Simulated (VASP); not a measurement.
A run of VASP 6.6.1:

Contents of INCAR:

```
SYSTEM = LiC12
PREC = Accurate
ENCUT = 600
EDIFF = 1E-6
ISMEAR = 0
SIGMA = 0.1
LREAL = .False.
LASPH = .True.
NELM = 100
ALGO = Fast
ISIF = 3
LWAVE = .False.
LCHARG = .False.
GGA = PE
IBRION = 2
NSW = 60
EDIFFG = -0.04
```

Contents of KPOINTS:

```
regular mesh
0
Gamma
  6 6 4
  0 0 0
```

POSCAR

```
LiC12
1.0
    4.2791360000      0.0000000000      0.0000000000
   -2.1395680000      3.7058410000      0.0000000000
    0.0000000000      0.0000000000      7.0269650000
Li C
1 12
Direct
    0.0000000000      0.0000000000      0.0000000000
    0.6668190000      0.6668190000      0.7355300000
    0.3331810000      0.0000000000      0.7355300000
    0.0000000000      0.3331810000      0.7355300000
    0.3331810000      0.3331810000      0.7355300000
    0.6668190000      0.0000000000      0.7355300000
    0.0000000000      0.6668190000      0.7355300000
    0.3331810000      0.3331810000      0.2644700000
    0.6668190000      0.0000000000      0.2644700000
    0.0000000000      0.6668190000      0.2644700000
    0.6668190000      0.6668190000      0.2644700000
    0.3331810000      0.0000000000      0.2644700000
    0.0000000000      0.3331810000      0.2644700000
```

Potentials or basis: VASP PAW PBE potentials, release 64 (Li_sv, C).

Run with:

```bash
$ cat potpaw_PBE.64/Li_sv/POTCAR potpaw_PBE.64/C/POTCAR > POTCAR
$ mpirun -np 1 vasp_std > vasp.out
```

Hardware: 1 thread of Intel(R) Xeon(R) 6975P-C (Granite Rapids), on a shared host.

Q: How long does it take, and how much memory?

A: Run time: 6.2 min on 1 thread of Intel(R) Xeon(R) 6975P-C (Granite Rapids) (shared host), peak memory 0.29 GiB. Counts: scf iterations 134, k points 21, ion steps 9.
